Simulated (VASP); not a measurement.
# YZnCuP2 (P3m1) in VASP: further runs

YZnCuP2 is run at these levels: PBEsol; tasks: single point.

Program: VASP 6.6.1. These are calculated values, not measurements. Logs are shortened: lines on timing, memory, paths and dates and some standing lists are left out, and cuts for length are marked.

## Step 1: The cell of the first run

It takes space group P3m1 (No. 156, trigonal). Conventional cell: a = 3.955 Å, b = 3.955 Å, c = 6.532 Å, α = 90.00°, β = 90.00°, γ = 120.00°. Within 3.7 Å of Y (site symmetry 3m) lie 6 P at 2.78 to 2.89 Å and 3 Cu at 3.21 Å and 3 Zn at 3.43 Å. Within 3.2 Å of Zn (site symmetry 3m) lie 4 P at 2.39 to 2.41 Å and 3 Cu at 2.86 Å. Cu (site symmetry 3m) has 4 P at 2.38 to 2.50 Å and 3 Zn at 2.86 Å within 3.1 Å. Within 3.2 Å of P (site symmetry 3m) lie 3 Zn at 2.41 Å and 1 Cu at 2.50 Å and 3 Y at 2.89 Å. P (site symmetry 3m) has 3 Cu at 2.38 Å and 1 Zn at 2.39 Å and 3 Y at 2.78 Å within 3.1 Å.

## Step 2: Single point, PBEsol

The input, INCAR:

```
PREC     = Accurate       # precision mode
ENCUT    = 520            # plane-wave cutoff, eV
EDIFF    = 1E-6           # SCF threshold, eV
ISMEAR   = 1              # smearing method
SIGMA    = 0.1            # smearing width, eV
LREAL    = F              # projectors in reciprocal space
LASPH    = T              # aspherical terms in the spheres
NELM     = 60             # most SCF steps
ALGO     = Normal         # electronic algorithm
ISIF     = 2              # what is computed and relaxed
LWAVE    = F              # write WAVECAR
LCHARG   = F              # write CHGCAR
GGA      = PS             # functional
NBANDS   = 30             # bands
```

The input, KPOINTS:

```
regular mesh
0
Gamma
  6 6 4
```

The input, POSCAR:

```
YZnCuP2
1.0
    3.9554860000      0.0000000000      0.0000000000
   -1.9777430000      3.4255520000      0.0000000000
    0.0000000000      0.0000000000      6.5315410000
Y Zn Cu P
1 1 1 2
Direct
    0.3333333333      0.6666666667      0.9845440000
    0.0000000000      0.0000000000      0.3765070000
    0.6666666667      0.3333333333      0.6395070000
    0.6666666667      0.3333333333      0.2567020000
    0.0000000000      0.0000000000      0.7427400000
```

Potentials or basis: VASP PAW PBE potentials, release 64 (Y_sv, Zn, Cu, P).

Run with:

```sh
$ cat potpaw_PBE.64/Y_sv/POTCAR potpaw_PBE.64/Zn/POTCAR potpaw_PBE.64/Cu/POTCAR potpaw_PBE.64/P/POTCAR > POTCAR
$ mpirun -np 1 vasp_std > vasp.out
```

OUTCAR:

```text
PREC = Accurate
   ENCUT = 520
   EDIFF = 1E-6
   ISMEAR = 1
   LREAL = F
   LASPH = T
   NELM = 60
   ISIF = 2
   GGA = PS

 ion  position               nearest neighbor table
   1  0.333  0.667  0.985-   5 2.78   5 2.78   5 2.78   4 2.89   4 2.89   4 2.89   3 3.21   3 3.21
                             3 3.21   2 3.43   2 3.43   2 3.43
   2  0.000  0.000  0.377-   5 2.39   4 2.41   4 2.41   4 2.41   3 2.86   3 2.86   3 2.86   1 3.43
                             1 3.43   1 3.43
   3  0.667  0.333  0.640-   5 2.38   5 2.38   5 2.38   4 2.50   2 2.86   2 2.86   2 2.86   1 3.21
                             1 3.21   1 3.21
   4  0.667  0.333  0.257-   2 2.41   2 2.41   2 2.41   3 2.50   1 2.89   1 2.89   1 2.89
   5  0.000  0.000  0.743-   3 2.38   3 2.38   3 2.38   2 2.39   1 2.78   1 2.78   1 2.78

  LATTYP: Found a hexagonal cell.
 ALAT       =     3.9554860000
 C/A-ratio  =     1.6512613115

  Lattice vectors:

 A1 = (   3.9554860000,   0.0000000000,   0.0000000000)
 A2 = (  -1.9777430000,   3.4255520000,   0.0000000000)
 A3 = (   0.0000000000,   0.0000000000,   6.5315410000)

Analysis of symmetry for initial positions (statically):
=====================================================================
 Subroutine PRICEL returns:
 Original cell was already a primitive cell.

 Routine SETGRP: Setting up the symmetry group for a
 hexagonal supercell.

 Subroutine GETGRP returns: Found  6 space group operations
 (whereof  6 operations were pure point group operations)
 out of a pool of 24 trial point group operations.

The static configuration has the point symmetry C_3v.

Analysis of symmetry for dynamics (positions and initial velocities):
=====================================================================
 Subroutine PRICEL returns:
 Original cell was already a primitive cell.

 Routine SETGRP: Setting up the symmetry group for a
 hexagonal supercell.

 Subroutine GETGRP returns: Found  6 space group operations
 (whereof  6 operations were pure point group operations)
 out of a pool of 24 trial point group operations.

The dynamic configuration has the point symmetry C_3v.

 Subroutine INISYM returns: Found  6 space group operations
 (whereof  6 operations are pure point group operations),
 and found     1 'primitive' translations

[... 98 lines left out ...]
   NELM   =     60;   NELMIN=  2; NELMDL= -5     # of ELM steps
   EDIFF  = 0.1E-05   stopping-criterion for ELM
   LREAL  =      F    real-space projection
   EDIFFG = 0.1E-04   stopping-criterion for IOM
   NSW    =      0    number of steps for IOM
   IBRION =     -1    ionic relax: 0-MD 1-quasi-New 2-CG
   NFREE  =      0    steps in history (QN), initial steepest desc. (CG)
   ISIF   =      2    stress and relaxation
   ISYM   =      2    0-nonsym 1-usesym 2-fastsym
   POTIM  = 0.5000    time-step for ionic-motion
   TEBEG  =    0.0;   TEEND  =   0.0 temperature during run
   PSTRESS=    0.0 pullay stress
   NELECT =      44.0000    total number of electrons
   NUPDOWN=      -1.0000    fix difference up-down
   EMIN   =  10.00;   EMAX   =-10.00  energy-range for DOS
   EFERMI =   0.00;   METHOD = LEGACY
   ISMEAR =     1;   SIGMA  =   0.10  broadening in eV -4-tet -1-fermi 0-gaus
   EFERMI_NEDOS =   21; number of points for ismear=-14 and -15
   IALGO  =     38    algorithm
   IMIX   =      4    mixing-type and parameters
     AMIX     =   0.40;   BMIX     =  1.00
     AMIX_MAG =   1.60;   BMIX_MAG =  1.00
  volume/ion in A,a.u.               =      17.70       119.45
  Fermi-wavevector in a.u.,A,eV,Ry     =   1.296912  2.450808 22.884722  1.681980
  Thomas-Fermi vector in A             =   2.428338
   LORBIT       =      0    0 simple, 1 ext, 2 COOP (PROOUT), +10 PAW based schemes
   GGA     = PS    functional components
   LHFCALC =     F    Hartree Fock is set to
   AEXX    =    0.0000 exact exchange contribution
   IVDW    =     0    specifies the selected vdW correction
   LEPSILON=     F    determine dielectric tensor
   LRPA    =     F    only Hartree local field effects (RPA)
 non-spin polarized calculation
 Methfessel and Paxton  Order N= 1 SIGMA  =   0.10
  energy-cutoff  :      520.00
  volume of cell :       88.50
 maximum number of plane-waves:      2412
 NGX is ok and might be reduce to    30
   NGX = 15   NGY = 15   NGZ = 25

 number of electron      43.9999988 magnetization

 Free energy of the ion-electron system (eV)
  ---------------------------------------------------
  ext. energy  EPLUGINS =         0.00000000
  ---------------------------------------------------
  free energy    TOTEN  =       -28.28134850 eV

  energy without entropy =      -28.28074821  energy(sigma->0) =      -28.28114841

 E-fermi :   5.8210     XC(G=0): -10.8974

 val. band max:        5.8098443495   @ k =   0.5000   0.0000   0.5000
 cond. band min:       5.8731924325   @ k =   0.0000   0.0000   0.0000
 fundamental gap:      0.0633480830
 Fermi energy:         5.8209783414

 k-point     1 :       0.0000    0.0000    0.0000
  band No.  band energies     occupation
      1     -37.0556      2.00000
      2     -17.2100      2.00000
      3     -17.0173      2.00000
      4     -17.0173      2.00000
      5      -6.7783      2.00000
      6      -5.1449      2.00000
[... 781 lines left out ...]
     29      11.1408      0.00000
     30      11.3336      0.00000

------------------------ aborting loop because EDIFF is reached ----------------------------------------

  FORCE on cell =-STRESS in cart. coord.  units (eV):
  Direction    XX          YY          ZZ          XY          YZ          ZX
  --------------------------------------------------------------------------------------
  -------------------------------------------------------------------------------------
  Total       -1.6279867     -1.6279873     -1.6447532      0.0000000      0.0000000      0.0000000
  in kB      -29.4723906    -29.4724016    -29.7759235      0.0000000      0.0000000      0.0000000
  external PRESSURE =     -29.5735719 kB  Pullay stress =       0.0000000 kB

 VOLUME and BASIS-vectors are now :
 -----------------------------------------------------------------------------
  energy-cutoff  :      520.00
  volume of cell :       88.50
      direct lattice vectors                 reciprocal lattice vectors
     3.955486000  0.000000000  0.000000000     0.252813434  0.145961877  0.000000000
    -1.977743000  3.425552000  0.000000000     0.000000000  0.291923754  0.000000000
     0.000000000  0.000000000  6.531541000     0.000000000  0.000000000  0.153103226

 POSITION                                       TOTAL-FORCE (eV/Angst)
 -----------------------------------------------------------------------------------
     -0.00000      2.28370      6.43059         0.000000     -0.000000      0.040528
      0.00000      0.00000      2.45917        -0.000000      0.000000     -0.066249
      1.97774      1.14185      4.17697         0.000000     -0.000000      0.057053
      1.97774      1.14185      1.67666         0.000000      0.000000     -0.061649
      0.00000      0.00000      4.85124         0.000000     -0.000000      0.030318
 -----------------------------------------------------------------------------------
    total drift:                               -0.000000     -0.000001      0.001517

  FREE ENERGIE OF THE ION-ELECTRON SYSTEM (eV)
  ---------------------------------------------------
  free  energy   TOTEN  =       -28.2813485027 eV

  energy  without entropy=      -28.2807482100  energy(sigma->0) =      -28.28114841
```

OSZICAR:

```text
N       E                     dE             d eps       ncg     rms          rms(c)
DAV:   1     0.326956053394E+03    0.32696E+03   -0.19979E+04  1440   0.176E+03
DAV:   2    -0.787492072131E+00   -0.32774E+03   -0.31526E+03  1470   0.404E+02
DAV:   3    -0.299997076455E+02   -0.29212E+02   -0.28512E+02  2126   0.120E+02
[... 11 lines left out ...]
DAV:  15    -0.282813651766E+02   -0.21794E-04   -0.82870E-04  2232   0.205E-01    0.882E-02
DAV:  16    -0.282813583393E+02    0.68372E-05   -0.34724E-05  2248   0.566E-02    0.953E-02
DAV:  17    -0.282813702116E+02   -0.11872E-04   -0.20882E-05  2034   0.958E-02    0.649E-02
DAV:  18    -0.282813513443E+02    0.18867E-04   -0.26635E-05  2164   0.128E-01    0.471E-02
DAV:  19    -0.282813482626E+02    0.30817E-05   -0.10526E-05  2192   0.461E-02    0.355E-02
DAV:  20    -0.282813485027E+02   -0.24013E-06   -0.12909E-06  1080   0.735E-03
   1 F= -.28281349E+02 E0= -.28281148E+02  d E =-.600293E-03
```

stdout:

```text
POSCAR found type information on POSCAR Y ZnCuP
 POSCAR found :  4 types and       5 ions
 scaLAPACK will be used
 -----------------------------------------------------------------------------
|                                                                             |
|                                                                             |
|     You enforced a specific xc type in the INCAR file but a different       |
|     I HOPE YOU KNOW WHAT YOU ARE DOING!                                     |
|                                                                             |
 -----------------------------------------------------------------------------

 LDA part: xc-table for (Slater+PW92), standard interpolation
 POSCAR, INCAR and KPOINTS ok, starting setup
 FFT: planning ... GRIDC
 FFT: planning ... GRID_SOFT
 FFT: planning ... GRID
 WAVECAR not read
 entering main loop
```

Wall time 3.3 min (1 thread of AMD EPYC 7R13, shared host); peak memory 0.23 GiB.

Results:

- Free energy: -28.2813 eV
- Pressure: -3.0 GPa
- Largest force: 0.066 eV/Å
- Band gap on the k mesh: zero (band 22 reaches 5.87 eV, above the bottom of band 23 at 5.81 eV)

Forces in eV/Å, atoms in the order of the input:
```
Y    0.000  0.000  0.041
Zn   0.000  0.000 -0.066
Cu   0.000  0.000  0.057
P    0.000  0.000 -0.062
P    0.000  0.000  0.030
```

Caveat: the PAW data sets were made with another functional, which shifts forces and pressure a little.

## Step 3: Single point, PBEsol

The input, INCAR:

```
SYSTEM = YZnCuP2
PREC = Accurate
ENCUT = 520
EDIFF = 1E-6
ISMEAR = 1
SIGMA = 0.1
LREAL = .False.
LASPH = .True.
NELM = 80
ALGO = Normal
ISIF = 2
LWAVE = .False.
LCHARG = .True.
GGA = PS
LELF = .True.
LVHAR = .True.
NBANDS = 30
```

The input, KPOINTS:

```
regular mesh
0
Gamma
  6 6 4
  0 0 0
```

POSCAR is that of step 2.

Potentials or basis: VASP PAW PBE potentials, release 64 (Y_sv, Zn, Cu, P).

Run with:

```sh
$ cat potpaw_PBE.64/Y_sv/POTCAR potpaw_PBE.64/Zn/POTCAR potpaw_PBE.64/Cu/POTCAR potpaw_PBE.64/P/POTCAR > POTCAR
$ mpirun -np 1 vasp_std > vasp.out
```

Run time: 3.1 min. Hardware: 1 thread of AMD EPYC 7R13, shared host; peak memory 0.23 GiB.

The run converged. Its results:

| Item | Value |
| --- | --- |
| Free energy | -28.2813 eV |
| Pressure | -3.0 GPa |
| Largest force | 0.066 eV/Å |
| Band gap on the k mesh | zero (band 22 reaches 5.87 eV, above the bottom of band 23 at 5.81 eV) |

Forces in eV/Å, atoms in the order of the input:
```
Y    0.000  0.000  0.041
Zn   0.000  0.000 -0.066
Cu   0.000  0.000  0.057
P    0.000  0.000 -0.062
P    0.000  0.000  0.030
```

Levels at points of the mesh, in eV from the Fermi level:
```tsv
k point	band 19	band 20	band 21	band 22	band 23	band 24	band 25	band 26
(0.00, 0.00, 0.00)	-1.95	-0.21	0.05	0.05	0.68	1.16	1.29	1.29
(0.50, 0.00, 0.00)	-3.04	-2.66	-2.62	-1.77	0.25	2.57	3.02	3.52
(0.00, 0.00, 0.50)	-1.68	-1.68	-0.67	-0.67	0.83	1.33	1.33	2.06
(0.50, 0.00, 0.50)	-3.02	-2.94	-1.27	-1.11	-0.01	1.62	2.34	2.82
```

Caveat: the PAW data sets were made with another functional, which shifts forces and pressure a little.
